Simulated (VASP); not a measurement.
# VMo (Cmmm) in VASP: notebook

Runs on VMo. Level: PBEsol. Tasks: single point.

Program: VASP 6.6.1. These are calculated values, not measurements. Logs are shortened: lines on timing, memory, paths and dates and some standing lists are left out, and cuts for length are marked.

### Step 1. The cell of the first run

It takes space group Cmmm (No. 65, orthorhombic). The conventional cell has a = 2.960 Å, b = 4.258 Å, c = 4.356 Å, α = 90.00°, β = 90.00°, γ = 90.00°. V (site symmetry mmm) has 6 V at 2.59 to 2.96 Å and 8 Mo at 2.63 to 3.05 Å within 3.4 Å. Mo (site symmetry mmm) has 6 Mo at 2.59 to 2.96 Å and 8 V at 2.63 to 3.05 Å within 3.4 Å.

### Step 2. Single point, PBEsol (biaxial strain in the a-b plane: -3.0 %, then relaxed in part)

File INCAR:

```
SYSTEM = VMo
PREC = Accurate ; ENCUT = 520
EDIFF = 1E-7 ; ISMEAR = 0
SIGMA = 0.1 ; LREAL = .False.
LASPH = .True. ; NELM = 60
ALGO = Fast ; ISIF = 2
LWAVE = .False. ; LCHARG = .True.
GGA = PS ; LELF = .True.
LVHAR = .True. ; NBANDS = 35
```

File KPOINTS:

```
regular mesh
0
Gamma
  14 10 10
  0 0 0
```

File POSCAR:

```
VMo
1.0
    2.9603060366      0.0000000000      0.0000000000
    0.0000000000      4.2577418033      0.0000000000
    0.0000000000      0.0000000000      4.3556949835
V Mo
2 2
Direct
    0.5000000000      0.0000000000      0.5000000000
    0.0000000000      0.5000000000      0.5000000000
    0.0000000000      0.0000000000      0.0000000000
    0.5000000000      0.5000000000      0.0000000000
```

Potentials or basis: VASP PAW PBE potentials, release 64 (V_sv, Mo_sv).

Command:

```sh
cat potpaw_PBE.64/V_sv/POTCAR potpaw_PBE.64/Mo_sv/POTCAR > POTCAR
mpirun -np 1 vasp_std > vasp.out
```

OUTCAR:

```text
SYSTEM = VMo
   PREC = Accurate
   ENCUT = 520
   EDIFF = 1E-7
   ISMEAR = 0
   LREAL = .False.
   LASPH = .True.
   NELM = 60
   ISIF = 2
   GGA = PS

 ion  position               nearest neighbor table
   1  0.500  0.000  0.500-   2 2.59   2 2.59   2 2.59   2 2.59   3 2.63   3 2.63   3 2.63   3 2.63
                             4 3.05   4 3.05   4 3.05   4 3.05
   2  0.000  0.500  0.500-   1 2.59   1 2.59   1 2.59   1 2.59   4 2.63   4 2.63   4 2.63   4 2.63
                             3 3.05   3 3.05   3 3.05   3 3.05
   3  0.000  0.000  0.000-   4 2.59   4 2.59   4 2.59   4 2.59   1 2.63   1 2.63   1 2.63   1 2.63
                             2 3.05   2 3.05   2 3.05   2 3.05
   4  0.500  0.500  0.000-   3 2.59   3 2.59   3 2.59   3 2.59   2 2.63   2 2.63   2 2.63   2 2.63
                             1 3.05   1 3.05   1 3.05   1 3.05

  LATTYP: Found a simple orthorhombic cell.
 ALAT       =     2.9603060366
 B/A-ratio  =     1.4382775803
 C/A-ratio  =     1.4713664498

  Lattice vectors:

 A1 = (   2.9603060366,   0.0000000000,   0.0000000000)
 A2 = (   0.0000000000,   4.2577418033,   0.0000000000)
 A3 = (   0.0000000000,   0.0000000000,   4.3556949835)

Analysis of symmetry for initial positions (statically):
=====================================================================
 Subroutine PRICEL returns following result:

  LATTYP: Found a base centered orthorhombic cell.
 ALAT       =     2.9603060366
 B/A-ratio  =     1.4382775803
 C/A-ratio  =     1.4713664498

  Lattice vectors:

 A1 = (   1.4801530183,  -2.1288709016,   0.0000000000)
 A2 = (   1.4801530183,   2.1288709017,   0.0000000000)
 A3 = (   0.0000000000,   0.0000000000,   4.3556949835)

   2 primitive cells build up your supercell.

 Routine SETGRP: Setting up the symmetry group for a
 simple orthorhombic supercell.

 Subroutine GETGRP returns: Found  8 space group operations
 (whereof  8 operations were pure point group operations)
 out of a pool of  8 trial point group operations.

The static configuration has the point symmetry D_2h.

Analysis of symmetry for dynamics (positions and initial velocities):
=====================================================================
 Subroutine PRICEL returns following result:

  LATTYP: Found a base centered orthorhombic cell.
 ALAT       =     2.9603060366
 B/A-ratio  =     1.4382775803
 C/A-ratio  =     1.4713664498

  Lattice vectors:

 A1 = (   1.4801530183,  -2.1288709016,   0.0000000000)
 A2 = (   1.4801530183,   2.1288709017,   0.0000000000)
 A3 = (   0.0000000000,   0.0000000000,   4.3556949835)
[... 111 lines left out ...]
   LREAL  =      F    real-space projection
   EDIFFG = 0.1E-05   stopping-criterion for IOM
   NSW    =      0    number of steps for IOM
   IBRION =     -1    ionic relax: 0-MD 1-quasi-New 2-CG
   NFREE  =      0    steps in history (QN), initial steepest desc. (CG)
   ISIF   =      2    stress and relaxation
   ISYM   =      2    0-nonsym 1-usesym 2-fastsym
   POTIM  = 0.5000    time-step for ionic-motion
   TEBEG  =    0.0;   TEEND  =   0.0 temperature during run
   PSTRESS=    0.0 pullay stress
   NELECT =      54.0000    total number of electrons
   NUPDOWN=      -1.0000    fix difference up-down
   EMIN   =  10.00;   EMAX   =-10.00  energy-range for DOS
   EFERMI =   0.00;   METHOD = LEGACY
   ISMEAR =     0;   SIGMA  =   0.10  broadening in eV -4-tet -1-fermi 0-gaus
   EFERMI_NEDOS =   21; number of points for ismear=-14 and -15
   IALGO  =     68    algorithm
   IMIX   =      4    mixing-type and parameters
     AMIX     =   0.40;   BMIX     =  1.00
     AMIX_MAG =   1.60;   BMIX_MAG =  1.00
  volume/ion in A,a.u.               =      13.73        92.62
  Fermi-wavevector in a.u.,A,eV,Ry     =   1.628102  3.076667 36.065184  2.650716
  Thomas-Fermi vector in A             =   2.720788
   LORBIT       =      0    0 simple, 1 ext, 2 COOP (PROOUT), +10 PAW based schemes
   GGA     = PS    functional components
   LHFCALC =     F    Hartree Fock is set to
   AEXX    =    0.0000 exact exchange contribution
   IVDW    =     0    specifies the selected vdW correction
   LEPSILON=     F    determine dielectric tensor
   LRPA    =     F    only Hartree local field effects (RPA)
 non-spin polarized calculation
 RMM-DIIS sequential band-by-band and
 Gauss-broadening in eV      SIGMA  =   0.10
  energy-cutoff  :      520.00
  volume of cell :       54.90
 maximum number of plane-waves:      1500
 NGX is ok and might be reduce to    24
   NGX = 11   NGY = 15   NGZ = 17

 number of electron      53.9999988 magnetization

 Free energy of the ion-electron system (eV)
  ---------------------------------------------------
  ext. energy  EPLUGINS =         0.00000000
  ---------------------------------------------------
  free energy    TOTEN  =       -43.10277370 eV

  energy without entropy =      -43.08754257  energy(sigma->0) =      -43.09515813

 E-fermi :  11.7737     XC(G=0): -13.6304

 val. band max:       11.7724571117   @ k =   0.0000   0.0000   0.0000
 cond. band min:      11.7742640533   @ k =   0.3571   0.0000   0.0000
 fundamental gap:      0.0018069417
 Fermi energy:        11.7736829748

 k-point     1 :       0.0000    0.0000    0.0000
  band No.  band energies     occupation
      1     -51.7358      2.00000
      2     -51.5599      2.00000
      3     -48.7261      2.00000
      4     -48.3238      2.00000
      5     -25.9884      2.00000
      6     -25.8711      2.00000
[... 901 lines left out ...]
     34      14.6131      0.00000
     35      14.7889      0.00000

 [... further k-points ...]

------------------------ aborting loop because EDIFF is reached ----------------------------------------

  FORCE on cell =-STRESS in cart. coord.  units (eV):
  Direction    XX          YY          ZZ          XY          YZ          ZX
  --------------------------------------------------------------------------------------
  -------------------------------------------------------------------------------------
  Total        4.9651010      3.1268783      0.1584465      0.0000000      0.0000000      0.0000000
  in kB      144.8989629     91.2532126      4.6240223      0.0000000      0.0000000      0.0000000
  external PRESSURE =      80.2587326 kB  Pullay stress =       0.0000000 kB

 VOLUME and BASIS-vectors are now :
 -----------------------------------------------------------------------------
  energy-cutoff  :      520.00
  volume of cell :       54.90
      direct lattice vectors                 reciprocal lattice vectors
     2.960306037  0.000000000  0.000000000     0.337802912  0.000000000  0.000000000
     0.000000000  4.257741803  0.000000000     0.000000000  0.234866285  0.000000000
     0.000000000  0.000000000  4.355694984     0.000000000  0.000000000  0.229584487

 POSITION                                       TOTAL-FORCE (eV/Angst)
 -----------------------------------------------------------------------------------
      1.48015      0.00000      2.17785         0.000000     -0.000000     -0.000000
      0.00000      2.12887      2.17785         0.000000     -0.000000     -0.000000
      0.00000      0.00000      0.00000         0.000000     -0.000000     -0.000000
      1.48015      2.12887      0.00000        -0.000000      0.000000      0.000000
 -----------------------------------------------------------------------------------
    total drift:                                0.000000     -0.000000     -0.000000

  FREE ENERGIE OF THE ION-ELECTRON SYSTEM (eV)
  ---------------------------------------------------
  free  energy   TOTEN  =       -43.1027737016 eV

  energy  without entropy=      -43.0875425652  energy(sigma->0) =      -43.09515813
```

Run time: 12 min. Hardware: 1 thread of Intel Xeon 8259CL, shared host; peak memory 0.52 GiB.

Results:

```
Free energy            : -43.1028 eV
Pressure               : 8.0 GPa
Band gap on the k mesh : zero (bands 27 and 28 overlap by 3.43 eV)
```

Stress tensor (GPa, compression positive):
```
14.49  0.00  0.00
 0.00  9.13  0.00
 0.00  0.00  0.46
```

Levels at points of the mesh, in eV from the Fermi level:
```tsv
k point	band 25	band 26	band 27	band 28	band 29	band 30
(0.00, 0.00, 0.00)	-0.08	0.00	1.71	2.02	2.03	2.12
(0.50, 0.00, 0.00)	-1.61	-1.61	0.28	0.28	0.36	0.36
(0.00, 0.50, 0.00)	-0.68	-0.68	0.32	0.32	1.20	1.20
(0.50, 0.50, 0.00)	-1.27	-1.27	-0.28	-0.28	1.95	1.95
(0.00, 0.00, 0.50)	-0.50	-0.33	-0.02	0.63	1.13	1.27
(0.50, 0.00, 0.50)	-1.17	-1.17	-0.62	-0.62	1.90	1.90
(0.00, 0.50, 0.50)	-0.10	-0.10	0.45	0.45	0.47	0.47
(0.50, 0.50, 0.50)	1.71	1.71	2.27	2.27	2.59	2.61
```

Caveat: the cell differs from its parent crystal (biaxial strain in the a-b plane: -3.0 %, then relaxed in part); the cell stands under pressure; the PAW data sets were made with another functional, which shifts forces and pressure a little.

### Step 3. Single point, PBEsol (biaxial strain in the a-b plane: -2.0 %, then relaxed in part)

File INCAR:

```
SYSTEM = VMo
ALGO = Fast ; EDIFF = 1E-6
ENCUT = 520 ; GGA = PS
ISIF = 2 ; ISMEAR = 0
LASPH = .True. ; LCHARG = .False.
LREAL = .False. ; LWAVE = .False.
NBANDS = 35 ; NELM = 80
PREC = Accurate ; SIGMA = 0.1
```

File KPOINTS:

```
k-points
0
Gamma
  14 10 10
  0 0 0
```

File POSCAR:

```
VMo
1.0
    2.9908246556      0.0000000000      0.0000000000
    0.0000000000      4.3016360487      0.0000000000
    0.0000000000      0.0000000000      4.3038076550
V Mo
2 2
Direct
    0.5000000000      0.0000000000      0.5000000000
    0.0000000000      0.5000000000      0.5000000000
    0.0000000000      0.0000000000      0.0000000000
    0.5000000000      0.5000000000      0.0000000000
```

Potentials or basis: VASP PAW PBE potentials, release 64 (V_sv, Mo_sv).

Command:

```sh
cat potpaw_PBE.64/V_sv/POTCAR potpaw_PBE.64/Mo_sv/POTCAR > POTCAR
mpirun -np 1 vasp_std > vasp.out
```

Run time: 12 min. Hardware: 1 thread of Intel Xeon 8259CL, shared host; peak memory 0.52 GiB.

It converged, with:

```
Free energy            : -43.1702 eV
Pressure               : 5.3 GPa
Band gap on the k mesh : zero (bands 27 and 28 overlap by 3.40 eV)
```

Stress tensor (GPa, compression positive):
```
9.35 0.00 0.00
0.00 6.20 0.00
0.00 0.00 0.40
```

Levels at points of the mesh, in eV from the Fermi level:
```csv
k point,band 23,band 24,band 25,band 26,band 27,band 28,band 29,band 30,band 31,band 32
"(0.00, 0.00, 0.00)",-2.09,-0.33,-0.18,0.01,1.87,1.94,2.13,2.19,2.30,2.37
"(0.50, 0.00, 0.00)",-1.72,-1.72,-1.60,-1.60,0.33,0.33,0.41,0.41,1.67,1.67
"(0.00, 0.50, 0.00)",-1.22,-1.22,-0.74,-0.74,0.25,0.25,1.23,1.23,1.76,1.76
"(0.50, 0.50, 0.00)",-1.55,-1.55,-1.17,-1.17,-0.30,-0.30,1.89,1.89,2.27,2.27
"(0.00, 0.00, 0.50)",-1.58,-1.25,-0.48,-0.22,-0.05,0.60,1.14,1.28,1.76,1.77
"(0.50, 0.00, 0.50)",-2.05,-2.05,-1.18,-1.18,-0.62,-0.62,1.98,1.98,2.08,2.08
"(0.00, 0.50, 0.50)",-1.13,-1.13,-0.06,-0.06,0.40,0.40,0.40,0.40,0.63,0.63
"(0.50, 0.50, 0.50)",-1.68,-1.68,1.66,1.66,2.25,2.26,2.49,2.53,2.53,2.55
```

Caveat: the cell differs from its parent crystal (biaxial strain in the a-b plane: -2.0 %, then relaxed in part); the cell stands under pressure; the PAW data sets were made with another functional, which shifts forces and pressure a little.
